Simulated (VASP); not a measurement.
# CoCN: response to an epitaxial strain

CoCN, R3m (no. 160), 9 atoms in the cell. PBEsol, relaxations at fixed in-plane lattice; PAW potentials Co, N, C (PBE set).

## Input

INCAR.step1:
```
SYSTEM = CoCN
PREC = Accurate ; ENCUT = 550
EDIFF = 1E-7 ; ISMEAR = 1
SIGMA = 0.1 ; LREAL = .FALSE.
LASPH = .TRUE. ; NELM = 100
ALGO = Normal ; LWAVE = .FALSE.
LCHARG = .FALSE. ; ISPIN = 2
MAGMOM = 2 2 2 0 0 0 0 0 0 ; LMAXMIX = 4
GGA = PS ; IBRION = 2
NSW = 40 ; ISIF = 3
EDIFFG = -0.01 ; POTIM = 0.5
KPAR = 8
```

INCAR.step2, as INCAR.step1 but for:
```
+ LATTICE_CONSTRAINTS = .FALSE. .FALSE. .TRUE.
```

KPOINTS:
```
k-points
0
Gamma
  11 11 3
```

POSCAR.step1:
```
CoCN
1.0
    2.8039764600      0.0000000000      0.0000000000
   -1.4019882300      2.4283148500      0.0000000000
    0.0000000000      0.0000000000     10.8211134000
Co N C
3 3 3
Direct
    0.6666666700      0.3333333300      0.3308283300
    0.3333333300      0.6666666700      0.6641616700
    0.0000000000      0.0000000000      0.9974950000
    0.3333333300      0.6666666700      0.1048326700
    0.0000000000      0.0000000000      0.4381660000
    0.6666666700      0.3333333300      0.7714993300
    0.3333333300      0.6666666700      0.2217890000
    0.0000000000      0.0000000000      0.5551223300
    0.6666666700      0.3333333300      0.8884556600
```

POSCAR.step2:
```
CoCN
1.0
    2.7496742381      0.0000000000      0.0000000000
   -1.3748371190      2.3812877461      0.0000000000
    0.0000000000      0.0000000000     10.7443586977
Co N C
3 3 3
Direct
    0.6666666700      0.3333333300      0.3310749701
    0.3333333300      0.6666666700      0.6644083101
    1.0000000000      1.0000000000      0.9977416401
    0.3333333300      0.6666666700      0.1041775322
    0.0000000000      0.0000000000      0.4375108622
    0.6666666700      0.3333333300      0.7708441922
    0.3333333300      0.6666666700      0.2221974978
    0.0000000000      0.0000000000      0.5555308278
    0.6666666700      0.3333333300      0.8888641578
```

POSCAR.step3:
```
CoCN
1.0
    2.6946807533      0.0000000000      0.0000000000
   -1.3473403767      2.3336619912      0.0000000000
    0.0000000000      0.0000000000     10.7443586977
Co N C
3 3 3
Direct
    0.6666666700      0.3333333300      0.3310749701
    0.3333333300      0.6666666700      0.6644083101
    1.0000000000      1.0000000000      0.9977416401
    0.3333333300      0.6666666700      0.1041775322
    0.0000000000      0.0000000000      0.4375108622
    0.6666666700      0.3333333300      0.7708441922
    0.3333333300      0.6666666700      0.2221974978
    0.0000000000      0.0000000000      0.5555308278
    0.6666666700      0.3333333300      0.8888641578
```

POSCAR.step4:
```
CoCN
1.0
    2.7221774957      0.0000000000      0.0000000000
   -1.3610887479      2.3574748686      0.0000000000
    0.0000000000      0.0000000000     10.7443586977
Co N C
3 3 3
Direct
    0.6666666700      0.3333333300      0.3310749701
    0.3333333300      0.6666666700      0.6644083101
    1.0000000000      1.0000000000      0.9977416401
    0.3333333300      0.6666666700      0.1041775322
    0.0000000000      0.0000000000      0.4375108622
    0.6666666700      0.3333333300      0.7708441922
    0.3333333300      0.6666666700      0.2221974978
    0.0000000000      0.0000000000      0.5555308278
    0.6666666700      0.3333333300      0.8888641578
```

POSCAR.step5:
```
CoCN
1.0
    2.7771709805      0.0000000000      0.0000000000
   -1.3885854902      2.4051006236      0.0000000000
    0.0000000000      0.0000000000     10.7443586977
Co N C
3 3 3
Direct
    0.6666666700      0.3333333300      0.3310749701
    0.3333333300      0.6666666700      0.6644083101
    1.0000000000      1.0000000000      0.9977416401
    0.3333333300      0.6666666700      0.1041775322
    0.0000000000      0.0000000000      0.4375108622
    0.6666666700      0.3333333300      0.7708441922
    0.3333333300      0.6666666700      0.2221974978
    0.0000000000      0.0000000000      0.5555308278
    0.6666666700      0.3333333300      0.8888641578
```

POSCAR.step6:
```
CoCN
1.0
    2.8046677229      0.0000000000      0.0000000000
   -1.4023338614      2.4289135010      0.0000000000
    0.0000000000      0.0000000000     10.7443586977
Co N C
3 3 3
Direct
    0.6666666700      0.3333333300      0.3310749701
    0.3333333300      0.6666666700      0.6644083101
    1.0000000000      1.0000000000      0.9977416401
    0.3333333300      0.6666666700      0.1041775322
    0.0000000000      0.0000000000      0.4375108622
    0.6666666700      0.3333333300      0.7708441922
    0.3333333300      0.6666666700      0.2221974978
    0.0000000000      0.0000000000      0.5555308278
    0.6666666700      0.3333333300      0.8888641578
```

Commands (each step's output is kept before the next begins):
```
cat potpaw_PBE.64/Co/POTCAR potpaw_PBE.64/N/POTCAR potpaw_PBE.64/C/POTCAR > POTCAR
cp INCAR.step1 INCAR
cp POSCAR.step1 POSCAR
mpirun -np 8 vasp_std > vasp.out
# POSCAR: the relaxed cell with a and b scaled by 1
cp INCAR.step2 INCAR
cp POSCAR.step2 POSCAR
mpirun -np 8 vasp_std > vasp.out
# POSCAR: the relaxed cell with a and b scaled by 0.98
cp POSCAR.step3 POSCAR
mpirun -np 8 vasp_std > vasp.out
# POSCAR: the relaxed cell with a and b scaled by 0.99
cp POSCAR.step4 POSCAR
mpirun -np 8 vasp_std > vasp.out
# POSCAR: the relaxed cell with a and b scaled by 1.01
cp POSCAR.step5 POSCAR
mpirun -np 8 vasp_std > vasp.out
# POSCAR: the relaxed cell with a and b scaled by 1.02
cp POSCAR.step6 POSCAR
mpirun -np 8 vasp_std > vasp.out
```

## Result

- d ln c / d ln a, c relaxed at each in-plane lattice: -0.57
- Biaxial modulus (GPa): 417

Cells held at set in-plane strains, c relaxed:

| In-plane strain (%) | c (Å) | In-plane stress (GPa, compression positive) | Energy (meV/atom) |
|---|---|---|---|
| -2.0 | 10.8690 | 9.10 | 8.9 |
| -1.0 | 10.8068 | 4.38 | 2.2 |
| 0.0 | 10.7444 | 0.01 | 0.0 |
| 1.0 | 10.6842 | -3.97 | 1.8 |
| 2.0 | 10.6235 | -7.57 | 7.4 |

Limits: a metal's c can move with the k mesh, which wasn't varied here.

VASP 6.6.1 took 2082 s on 8 cores (Intel Xeon Platinum 8375C @ 2.90GHz (Ice Lake)), a shared host.
